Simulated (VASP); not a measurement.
# B2W in VASP: single point with PBEsol

Aim: the single point of B2W with PBEsol.

All numbers are computed with VASP 6.6.1; they aren't measurements. Logs are shortened: lines on timing, memory, paths and dates and some standing lists are left out, and cuts for length are marked.

**1. The cell of the first run**

The cell holds a slab with vacuum, 9 atoms: a = 3.010 Å, b = 3.317 Å, c = 23.951 Å, α = 90.00°, β = 90.00°, γ = 90.00°.

**2. Single point, PBEsol**

File INCAR:

```
PREC = Accurate
ENCUT = 520
EDIFF = 1E-7
ISMEAR = 0
SIGMA = 0.1
LREAL = False
LASPH = True
NELM = 60
ALGO = Normal
ISIF = 2
LWAVE = False
LCHARG = False
LDIPOL = True
IDIPOL = 3
DIPOL = 0.5 0.5 0.500
GGA = PS
NBANDS = 40
```

File KPOINTS:

```
Automatic mesh
0
Gamma
  10 9 1
```

File POSCAR:

```
B2W
1.0
    3.0098682810      0.0000000000      0.0000000000
    0.0000000000      3.3167931255      0.0000000000
    0.0000000000      0.0000000000     23.9509930490
B W
6 3
Direct
    0.0000000000      0.5000000000      0.3548913393
    0.0000000000      0.5000000000      0.4274456696
    0.5000000000      0.5000000000      0.4637228348
    0.5000000000      0.5000000000      0.5359307532
    0.0000000000      0.5000000000      0.5717916498
    0.0000000000      0.5000000000      0.6437069206
    0.5000000000      0.0000000000      0.3911685045
    0.0000000000      0.0000000000      0.4998970117
    0.5000000000      0.0000000000      0.6095427763
```

Potentials or basis: VASP PAW PBE potentials, release 64 (B, W_sv).

The run is started by

```bash
$ cat potpaw_PBE.64/B/POTCAR potpaw_PBE.64/W_sv/POTCAR > POTCAR
$ mpirun -np 1 vasp_std > vasp.out
```

OUTCAR:

```text
PREC = Accurate
   ENCUT = 520
   EDIFF = 1E-7
   ISMEAR = 0
   LREAL = False
   LASPH = True
   NELM = 60
   ISIF = 2
   GGA = PS

 ion  position               nearest neighbor table
   1  0.000  0.500  0.355-   2 1.74   7 2.40   7 2.40   7 2.40   7 2.40
   2  0.000  0.500  0.427-   1 1.74   3 1.74   3 1.74   8 2.40   8 2.40   7 2.40   7 2.40   7 2.40
                             7 2.40
   3  0.500  0.500  0.464-   4 1.73   2 1.74   2 1.74   8 2.40   8 2.40   8 2.40   8 2.40   7 2.40
                             7 2.40
   4  0.500  0.500  0.536-   3 1.73   5 1.73   5 1.73   8 2.40   8 2.40   8 2.40   8 2.40   9 2.42
                             9 2.42
   5  0.000  0.500  0.572-   6 1.72   4 1.73   4 1.73   8 2.39   8 2.39   9 2.42   9 2.42   9 2.42
                             9 2.42
   6  0.000  0.500  0.644-   5 1.72   9 2.38   9 2.38   9 2.38   9 2.38
   7  0.500  0.000  0.391-   3 2.40   3 2.40   2 2.40   2 2.40   2 2.40   2 2.40   1 2.40   1 2.40
                             1 2.40   1 2.40   8 3.01   8 3.01
   8  0.000  0.000  0.500-   5 2.39   5 2.39   4 2.40   4 2.40   4 2.40   4 2.40   2 2.40   2 2.40
                             3 2.40   3 2.40   3 2.40   3 2.40   7 3.01   7 3.01   9 3.03   9 3.03
   9  0.500  0.000  0.610-   6 2.38   6 2.38   6 2.38   6 2.38   5 2.42   5 2.42   5 2.42   5 2.42
                             4 2.42   4 2.42   8 3.03   8 3.03

  LATTYP: Found a simple orthorhombic cell.
 ALAT       =     3.0098682810
 B/A-ratio  =     1.1019728493
 C/A-ratio  =     7.9574887713

  Lattice vectors:

 A1 = (   3.0098682810,   0.0000000000,   0.0000000000)
 A2 = (   0.0000000000,   3.3167931255,   0.0000000000)
 A3 = (   0.0000000000,   0.0000000000,  23.9509930490)

Analysis of symmetry for initial positions (statically):
=====================================================================
 Subroutine PRICEL returns:
 Original cell was already a primitive cell.

 Routine SETGRP: Setting up the symmetry group for a
 simple orthorhombic supercell.

 Subroutine GETGRP returns: Found  4 space group operations
 (whereof  4 operations were pure point group operations)
 out of a pool of  8 trial point group operations.

The static configuration has the point symmetry C_2v.

Analysis of symmetry for dynamics (positions and initial velocities):
=====================================================================
 Subroutine PRICEL returns:
 Original cell was already a primitive cell.

 Routine SETGRP: Setting up the symmetry group for a
 simple orthorhombic supercell.

 Subroutine GETGRP returns: Found  4 space group operations
 (whereof  4 operations were pure point group operations)
 out of a pool of  8 trial point group operations.

The dynamic configuration has the point symmetry C_2v.

 Subroutine INISYM returns: Found  4 space group operations
[... 133 lines left out ...]
  Fermi-wavevector in a.u.,A,eV,Ry     =   1.032592  1.951316 14.507162  1.066246
  Thomas-Fermi vector in A             =   2.166797
   LORBIT       =      0    0 simple, 1 ext, 2 COOP (PROOUT), +10 PAW based schemes
   GGA     = PS    functional components
   LHFCALC =     F    Hartree Fock is set to
   AEXX    =    0.0000 exact exchange contribution
   IVDW    =     0    specifies the selected vdW correction
   LEPSILON=     F    determine dielectric tensor
   LRPA    =     F    only Hartree local field effects (RPA)
 non-spin polarized calculation
 Gauss-broadening in eV      SIGMA  =   0.10
  energy-cutoff  :      520.00
  volume of cell :      239.11
 maximum number of plane-waves:      6489
 NGX is ok and might be reduce to    24
   NGX = 11   NGY = 13   NGZ = 89

 dipolmoment           0.000000      0.000000     -0.011752 electrons x Angstroem

 number of electron      59.9999995 magnetization

 dipolmoment           0.000000      0.000000      0.000335 electrons x Angstroem

 Free energy of the ion-electron system (eV)
  ---------------------------------------------------
  ext. energy  EPLUGINS =         0.00000000
  ---------------------------------------------------
  free energy    TOTEN  =       -80.59418391 eV

  energy without entropy =      -80.56009324  energy(sigma->0) =      -80.57713857

 E-fermi :   0.1309     XC(G=0):  -5.4145

 val. band max:        0.1269323414   @ k =   0.0000   0.3333   0.0000
 cond. band min:       0.1338074383   @ k =   0.4000   0.3333   0.0000
 fundamental gap:      0.0068750969
 Fermi energy:         0.1309377619

 k-point     1 :       0.0000    0.0000    0.0000
  band No.  band energies     occupation
      1     -74.8580      2.00000
      2     -74.6949      2.00000
      3     -74.6794      2.00000
      4     -39.2490      2.00000
      5     -39.1946      2.00000
      6     -38.9489      2.00000
[... 1021 lines left out ...]
     39       4.7269      0.00000
     40       4.8611      0.00000

 [... further k-points ...]

------------------------ aborting loop because EDIFF is reached ----------------------------------------

 vacuum level on the upper side and lower side of the slab       (xc-potential included)        -0.078        -0.083

  FORCE on cell =-STRESS in cart. coord.  units (eV):
  Direction    XX          YY          ZZ          XY          YZ          ZX
  --------------------------------------------------------------------------------------
  -------------------------------------------------------------------------------------
  Total       -7.7363345    -14.7291724     -0.0496437      0.0000000      0.0000000      0.0000000
  in kB      -51.8389770    -98.6959947     -0.3326483      0.0000000      0.0000000      0.0000000
  external PRESSURE =     -50.2892067 kB  Pullay stress =       0.0000000 kB

 VOLUME and BASIS-vectors are now :
 -----------------------------------------------------------------------------
  energy-cutoff  :      520.00
  volume of cell :      239.11
      direct lattice vectors                 reciprocal lattice vectors
     3.009868281  0.000000000  0.000000000     0.332240453  0.000000000  0.000000000
     0.000000000  3.316793125  0.000000000     0.000000000  0.301496042  0.000000000
     0.000000000  0.000000000 23.950993049     0.000000000  0.000000000  0.041751922

 POSITION                                       TOTAL-FORCE (eV/Angst)
 -----------------------------------------------------------------------------------
      0.00000      1.65840      8.50000         0.000000      0.000000      0.304875
      0.00000      1.65840     10.23775         0.000000      0.000000     -0.061841
      1.50493      1.65840     11.10662         0.000000      0.000000     -0.026531
      1.50493      1.65840     12.83607         0.000000      0.000000     -0.009303
      0.00000      1.65840     13.69498         0.000000      0.000000      0.003679
      0.00000      1.65840     15.41742         0.000000      0.000000      0.035387
      1.50493      0.00000      9.36887         0.000000      0.000000     -0.281264
      0.00000      0.00000     11.97303         0.000000      0.000000      0.000475
      1.50493      0.00000     14.59915         0.000000      0.000000      0.034524
 -----------------------------------------------------------------------------------
    total drift:                                0.000000      0.000000     -0.000406

  FREE ENERGIE OF THE ION-ELECTRON SYSTEM (eV)
  ---------------------------------------------------
  free  energy   TOTEN  =       -80.5941839062 eV

  energy  without entropy=      -80.5600932429  energy(sigma->0) =      -80.57713857

 vacuum level on the upper side and lower side of the slab         5.753         5.748
```

It took 5.7 min on 1 thread of AMD EPYC 9R45 (Zen 5), shared host; peak memory 0.44 GiB.

Results:

- Free energy: -80.5942 eV
- Largest force: 0.305 eV/Å
- Band gap on the k mesh: zero (bands 30 and 31 overlap by 1.82 eV)

Forces on the atoms (eV/Å):
```
B    0.000  0.000  0.305
B    0.000  0.000 -0.062
B    0.000  0.000 -0.027
B    0.000  0.000 -0.009
B    0.000  0.000  0.004
B    0.000  0.000  0.035
W    0.000  0.000 -0.281
W    0.000  0.000  0.000
W    0.000  0.000  0.035
```

Caveat: the PAW data sets were made with another functional, which shifts forces and pressure a little; spin-orbit coupling is left out, which moves the levels of the heavy elements.
